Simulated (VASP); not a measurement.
# Ba8LiF16 (a cell with a defect) in VASP: single point with PBE

Aim: the single point of Ba8LiF16 (a cell with a defect) with PBE.

Program: VASP 6.6.1. These are calculated values, not measurements. Logs are shortened: lines on timing, memory, paths and dates and some standing lists are left out, and cuts for length are marked.

## (1) The cell of the first run

The cell holds a defect, 25 atoms: a = 8.831 Å, b = 8.831 Å, c = 8.831 Å, α = 60.00°, β = 60.00°, γ = 60.00°.

## (2) Single point, PBE

INCAR

```
SYSTEM = Ba8LiF16
ALGO = Normal
EDIFF = 1E-6
ENCUT = 650
GGA = PE
GGA_COMPAT = .False.
ISIF = 2
ISMEAR = 0
LASPH = .True.
LCHARG = .True.
LELF = .True.
LREAL = .False.
LVHAR = .True.
LWAVE = .False.
NBANDS = 116
NELECT = 194.0
NELM = 120
PREC = Accurate
SIGMA = 0.02
```

KPOINTS

```
k-points
0
Gamma
  2 2 2
  0 0 0
```

POSCAR

```
Ba8LiF16
1.0
   -6.2447829682      6.2447829682      0.0000000000
   -6.2447829682      0.0000000000      6.2447829682
    0.0000000000      6.2447829682      6.2447829682
Ba F Li
8 16 1
Direct
    1.0118390074      0.4855409732      0.0144298049
    0.4983828927      0.4988520844      0.0010849056
    1.0002478920      0.0004693518      0.0003543758
    1.0030481495      0.4956830391      0.4955733475
    0.4941980395      0.0044801397      0.0043688468
    0.5013086949      0.4995717251      0.4994650760
    1.0118382868      0.0145402171      0.4854316820
    0.4983820920      0.0011963586      0.4987428732
    0.8700343995      0.8677531353      0.3994125997
    0.3768168585      0.8681628373      0.3763893016
    0.8683721320      0.3777424311      0.3776292166
    0.8644421315      0.8583191005      0.8582026833
    0.3757077727      0.3782109822      0.3780968069
    0.3809211645      0.8734004092      0.8732870346
    0.8700438474      0.3994971503      0.8676490484
    0.3768151771      0.3765008347      0.8680553075
    0.6376067864      0.6326589763      0.0995459735
    0.1215987015      0.6315288330      0.1236112614
    0.6316030549      0.1220354661      0.1219286569
    0.6277412714      0.6267253834      0.6266190546
    0.1238071049      0.1224117001      0.1223048910
    0.0798579394      0.6422912566      0.6421868495
    0.6375959774      0.0996812064      0.6325429595
    0.1216011836      0.1237205526      0.6314156985
    0.8138262011      0.7504033405      0.7502942895
```

Potentials or basis: VASP PAW PBE potentials, release 64 (Ba_sv, F, Li_sv).

Started as:

```bash
$ cat potpaw_PBE.64/Ba_sv/POTCAR potpaw_PBE.64/F/POTCAR potpaw_PBE.64/Li_sv/POTCAR > POTCAR
$ mpirun -np 1 vasp_std > vasp.out
```

OUTCAR:

```text
SYSTEM = Ba8LiF16
   EDIFF = 1E-6
   ENCUT = 650
   GGA = PE
   ISIF = 2
   ISMEAR = 0
   LASPH = .True.
   LREAL = .False.
   NELECT = 194.0
   NELM = 120
   PREC = Accurate

 ion  position               nearest neighbor table
   1  0.012  0.486  0.014-  21 2.62  11 2.62  18 2.64  16 2.64  17 2.72  15 2.72  22 2.72  12 2.72
                            25 2.92   7 4.16   5 4.26   4 4.26   2 4.30   6 4.40   3 4.40   3 4.44
   2  0.498  0.499  0.001-  17 2.69  15 2.69  20 2.70  14 2.70  18 2.72  19 2.72  16 2.72  13 2.72
                            25 3.56   1 4.30   5 4.37   4 4.37   8 4.40   6 4.41   3 4.41   3 4.42
   3  0.000  0.000  0.000-  21 2.65  19 2.66  24 2.66  18 2.66  14 2.74  15 2.88   9 2.88  12 3.03
                             5 4.40   1 4.40   7 4.40   8 4.41   2 4.41   4 4.42   4 4.42   2 4.42
   4  0.003  0.496  0.496-  11 2.67  18 2.68  24 2.68  13 2.69   9 2.69  15 2.69  22 2.69  20 2.71
                            25 3.23   7 4.26   1 4.26   8 4.37   2 4.37   6 4.40   3 4.42   3 4.42
   5  0.494  0.004  0.004-  21 2.67  10 2.68  16 2.68  19 2.69  17 2.69  23 2.69  12 2.69  14 2.71
                            25 3.23   1 4.26   7 4.26   2 4.37   8 4.37   3 4.40   6 4.42   6 4.42
   6  0.501  0.500  0.499-  11 2.65  13 2.66  16 2.66  10 2.66  20 2.75  23 2.88  17 2.88  22 3.04
                             4 4.40   7 4.40   1 4.40   2 4.41   8 4.41   5 4.42   5 4.42   8 4.42
   7  0.012  0.015  0.485-  21 2.62  11 2.62  24 2.64  10 2.64  23 2.72   9 2.72  22 2.72  12 2.72
                            25 2.92   1 4.16   5 4.26   4 4.26   8 4.30   6 4.40   3 4.40   3 4.44
   8  0.498  0.001  0.499-  23 2.69   9 2.69  20 2.70  14 2.70  24 2.72  19 2.72  10 2.72  13 2.72
                            25 3.56   7 4.30   5 4.37   4 4.37   2 4.40   6 4.41   3 4.41   3 4.42
   9  0.870  0.868  0.399-   8 2.69   4 2.69   7 2.72   3 2.88
  10  0.377  0.868  0.376-   7 2.64   6 2.66   5 2.68   8 2.72
  11  0.868  0.378  0.378-   1 2.62   7 2.62   6 2.65   4 2.67
  12  0.864  0.858  0.858-  25 1.94   5 2.69   7 2.72   1 2.72   3 3.03
  13  0.376  0.378  0.378-   6 2.66   4 2.69   2 2.72   8 2.72
  14  0.381  0.873  0.873-   8 2.70   2 2.70   5 2.71   3 2.74
  15  0.870  0.399  0.868-   2 2.69   4 2.69   1 2.72   3 2.88
  16  0.377  0.377  0.868-   1 2.64   6 2.66   5 2.68   2 2.72
  17  0.638  0.633  0.100-   2 2.69   5 2.69   1 2.72   6 2.88
  18  0.122  0.632  0.124-   1 2.64   3 2.66   4 2.68   2 2.72
  19  0.632  0.122  0.122-   3 2.66   5 2.69   8 2.72   2 2.72
  20  0.628  0.627  0.627-   2 2.70   8 2.70   4 2.71   6 2.75
  21  0.124  0.122  0.122-   7 2.62   1 2.62   3 2.65   5 2.67
  22  0.080  0.642  0.642-  25 1.94   4 2.69   1 2.72   7 2.72   6 3.04
  23  0.638  0.100  0.633-   8 2.69   5 2.69   7 2.72   6 2.88
  24  0.122  0.124  0.631-   7 2.64   3 2.66   4 2.68   8 2.72
  25  0.814  0.750  0.750-  22 1.94  12 1.94   1 2.92   7 2.92   5 3.23   4 3.23   2 3.56   8 3.56

  LATTYP: Found a face centered cubic cell.
 ALAT       =    12.4895659364

  Lattice vectors:

 A1 = (  -6.2447829682,   6.2447829682,   0.0000000000)
 A2 = (  -6.2447829682,   0.0000000000,   6.2447829682)
 A3 = (   0.0000000000,   6.2447829682,   6.2447829682)

Analysis of symmetry for initial positions (statically):
=====================================================================
 Subroutine PRICEL returns:
 Original cell was already a primitive cell.

 Routine SETGRP: Setting up the symmetry group for a
 face centered cubic supercell.

 Subroutine GETGRP returns: Found  1 space group operations
 (whereof  1 operations were pure point group operations)
 out of a pool of 48 trial point group operations.

The static configuration has the point symmetry C_1 .

Analysis of symmetry for dynamics (positions and initial velocities):
=====================================================================
 Subroutine PRICEL returns:
 Original cell was already a primitive cell.

 Routine SETGRP: Setting up the symmetry group for a
 face centered cubic supercell.

 Subroutine GETGRP returns: Found  1 space group operations
 (whereof  1 operations were pure point group operations)
 out of a pool of 48 trial point group operations.

The dynamic configuration has the point symmetry C_1 .

 Subroutine INISYM returns: Found  1 space group operations
 (whereof  1 operations are pure point group operations),
 and found     1 'primitive' translations

----------------------------------------------------------------------------------------

                                     Primitive cell

  volume of cell :     487.0595

  direct lattice vectors                    reciprocal lattice vectors
    -6.244782968  6.244782968  0.000000000    -0.080066834  0.080066834 -0.080066834
    -6.244782968  0.000000000  6.244782968    -0.080066834 -0.080066834  0.080066834
[... 65 lines left out ...]
 Grid dimensions read from file:
 generate k-points for:    2    2    2

 Generating k-lattice:

  Cartesian coordinates                     Fractional coordinates (reciprocal lattice)
    -0.040033417  0.040033417 -0.040033417     0.500000000  0.000000000  0.000000000
    -0.040033417 -0.040033417  0.040033417     0.000000000  0.500000000  0.000000000
     0.040033417  0.040033417  0.040033417     0.000000000  0.000000000  0.500000000

  Length of vectors
     0.069339912  0.069339912  0.069339912

  Shift w.r.t. Gamma in fractional coordinates (k-lattice)
     0.000000000  0.000000000  0.000000000

 Subroutine IBZKPT returns following result:
 ===========================================

 Found      8 irreducible k-points:

 Following reciprocal coordinates:
            Coordinates               Weight
  0.000000  0.000000  0.000000      1.000000
  0.500000  0.000000  0.000000      1.000000
  0.000000  0.500000  0.000000      1.000000
  0.000000  0.000000  0.500000      1.000000
  0.500000  0.500000  0.500000      1.000000
  0.500000  0.500000  0.000000      1.000000
  0.000000  0.500000  0.500000      1.000000
  0.500000  0.000000  0.500000      1.000000
   k-points           NKPTS =      8   k-points in BZ     NKDIM =      8   number of bands    NBANDS=    116
   number of dos      NEDOS =    301   number of ions     NIONS =     25
   total plane-waves  NPLWV = 512000
   dimension x,y,z NGX =    80 NGY =   80 NGZ =   80
   dimension x,y,z NGXF=   160 NGYF=  160 NGZF=  160
   ions per type =               8  16   1
   NGX,Y,Z   is equivalent  to a cutoff of  15.06, 15.06, 15.06 a.u.
   NGXF,Y,Z  is equivalent  to a cutoff of  30.12, 30.12, 30.12 a.u.
 SYSTEM =  Ba8LiF16
   PREC   = accura    normal or accurate (medium, high low for compatibility)
   ISTART =      0    job   : 0-new  1-cont  2-samecut
   ICHARG =      2    charge: 1-file 2-atom 10-const
   ISPIN  =      1    spin polarized calculation?
   LNONCOLLINEAR =      F non collinear calculations
   LSORBIT =      F    spin-orbit coupling
   LASPH  =      T    aspherical Exc in radial PAW
   ENCUT  =  650.0 eV  47.77 Ry    6.91 a.u.  18.36 18.36 18.36*2*pi/ulx,y,z
   NELM   =    120;   NELMIN=  2; NELMDL= -5     # of ELM steps
   EDIFF  = 0.1E-05   stopping-criterion for ELM
   LREAL  =      F    real-space projection
[... 7 lines left out ...]
   TEBEG  =    0.0;   TEEND  =   0.0 temperature during run
   PSTRESS=    0.0 pullay stress
   NELECT =     194.0000    total number of electrons
   NUPDOWN=      -1.0000    fix difference up-down
   EMIN   =  10.00;   EMAX   =-10.00  energy-range for DOS
   EFERMI =   0.00;   METHOD = LEGACY
   ISMEAR =     0;   SIGMA  =   0.02  broadening in eV -4-tet -1-fermi 0-gaus
   EFERMI_NEDOS =   21; number of points for ismear=-14 and -15
   IALGO  =     38    algorithm
   IMIX   =      4    mixing-type and parameters
     AMIX     =   0.40;   BMIX     =  1.00
     AMIX_MAG =   1.60;   BMIX_MAG =  1.00
  volume/ion in A,a.u.               =      19.48       131.47
  Fermi-wavevector in a.u.,A,eV,Ry     =   1.204522  2.276216 19.740328  1.450873
  Thomas-Fermi vector in A             =   2.340245
   LORBIT       =      0    0 simple, 1 ext, 2 COOP (PROOUT), +10 PAW based schemes
   GGA     = PE    functional components
   LHFCALC =     F    Hartree Fock is set to
   AEXX    =    0.0000 exact exchange contribution
   IVDW    =     0    specifies the selected vdW correction
   LEPSILON=     F    determine dielectric tensor
   LRPA    =     F    only Hartree local field effects (RPA)
 non-spin polarized calculation
 Gauss-broadening in eV      SIGMA  =   0.02
  energy-cutoff  :      650.00
  volume of cell :      487.06
 maximum number of plane-waves:     18366
 NGX is ok and might be reduce to    80
   NGX = 37   NGY = 37   NGZ = 37

 number of electron     193.9999992 magnetization

 Free energy of the ion-electron system (eV)
  ---------------------------------------------------
  ext. energy  EPLUGINS =         0.00000000
  ---------------------------------------------------
  free energy    TOTEN  =      -141.23297344 eV

  energy without entropy =     -141.23297344  energy(sigma->0) =     -141.23297344

 E-fermi :  -1.6982     XC(G=0):  -8.6473

 val. band max:       -1.9062524434   @ k =   0.0000   0.5000   0.5000
 cond. band min:       4.5827983622   @ k =   0.0000   0.0000   0.0000
 fundamental gap:      6.4890508056
 Fermi energy:        -1.6981654158

 k-point     1 :       0.0000    0.0000    0.0000
  band No.  band energies     occupation
      1     -45.1068      2.00000
      2     -25.1894      2.00000
      3     -25.1288      2.00000
      4     -24.9731      2.00000
      5     -24.8970      2.00000
      6     -24.8451      2.00000
[... 885 lines left out ...]
    108       6.9480      0.00000
    109       7.0182      0.00000
 [bands above 109 left out]

------------------------ aborting loop because EDIFF is reached ----------------------------------------

  FORCE on cell =-STRESS in cart. coord.  units (eV):
  Direction    XX          YY          ZZ          XY          YZ          ZX
  --------------------------------------------------------------------------------------
  -------------------------------------------------------------------------------------
  Total        0.2639701      0.2640018     -0.2392018      0.1319262     -0.0072186      0.0069295
  in kB        0.8683270      0.8684312     -0.7868519      0.4339699     -0.0237455      0.0227944
  external PRESSURE =       0.3166354 kB  Pullay stress =       0.0000000 kB

 VOLUME and BASIS-vectors are now :
 -----------------------------------------------------------------------------
  energy-cutoff  :      650.00
  volume of cell :      487.06
      direct lattice vectors                 reciprocal lattice vectors
    -6.244782968  6.244782968  0.000000000    -0.080066834  0.080066834 -0.080066834
    -6.244782968  0.000000000  6.244782968    -0.080066834 -0.080066834  0.080066834
     0.000000000  6.244782968  6.244782968     0.080066834  0.080066834  0.080066834

 POSITION                                       TOTAL-FORCE (eV/Angst)
 -----------------------------------------------------------------------------------
     -3.10603      0.16404      3.12221         0.013968      0.015104     -0.001475
     -6.22752      3.11907      3.12200         0.018552     -0.004137     -0.000303
     -0.00448      0.00376      0.00514         0.015618     -0.015553      0.008274
     -3.11447      3.11378      6.19018         0.003657     -0.003632     -0.025521
     -3.11414      3.11344      0.05526         0.004702     -0.004715      0.031635
     -6.25028      6.24961      6.23877         0.015589     -0.015624     -0.007012
[... 17 lines left out ...]
     -1.53198      4.70243      4.71566        -0.006035      0.011226      0.006599
     -9.76827      9.76759      9.37153        -0.016008      0.015984      0.005719
 -----------------------------------------------------------------------------------
    total drift:                               -0.001113      0.001042     -0.000035

  FREE ENERGIE OF THE ION-ELECTRON SYSTEM (eV)
  ---------------------------------------------------
  free  energy   TOTEN  =      -141.2329734409 eV

  energy  without entropy=     -141.2329734409  energy(sigma->0) =     -141.23297344
```

It took 24 min on 1 thread of Intel Xeon Platinum 8259CL at 2.50GHz (Skylake/Cascade Lake), shared host; peak memory 1.2 GiB.

What came out:

| Property | Result |
| --- | --- |
| Free energy | -141.2330 eV |
| Largest force | 0.032 eV/Å |

Forces on the atoms (eV/Å):
```
Ba   0.014  0.015 -0.001
Ba   0.019 -0.004  0.000
Ba   0.016 -0.016  0.008
Ba   0.004 -0.004 -0.026
Ba   0.005 -0.005  0.032
Ba   0.016 -0.016 -0.007
Ba  -0.015 -0.014 -0.001
Ba   0.004 -0.019  0.000
F   -0.024 -0.007 -0.010
F   -0.007  0.011 -0.007
F    0.005 -0.005  0.020
F   -0.002  0.002  0.007
F    0.004 -0.004 -0.007
F    0.004 -0.004  0.003
F    0.007  0.024 -0.010
F   -0.011  0.007 -0.007
F    0.005  0.022  0.008
F   -0.011  0.006  0.007
F    0.004 -0.004  0.006
F    0.005 -0.005 -0.004
F    0.005 -0.005 -0.020
F   -0.002  0.002 -0.009
F   -0.022 -0.005  0.008
F   -0.006  0.011  0.007
Li  -0.016  0.016  0.006
```

Caveat: the k points lie up to 0.44 Å⁻¹ apart; the cell carries a net charge on a neutralising background, which shifts energy and pressure; the cell is charged against a uniform background, so pressure and absolute levels hang on convention; spin-orbit coupling is left out, which moves the levels of the heavy elements.
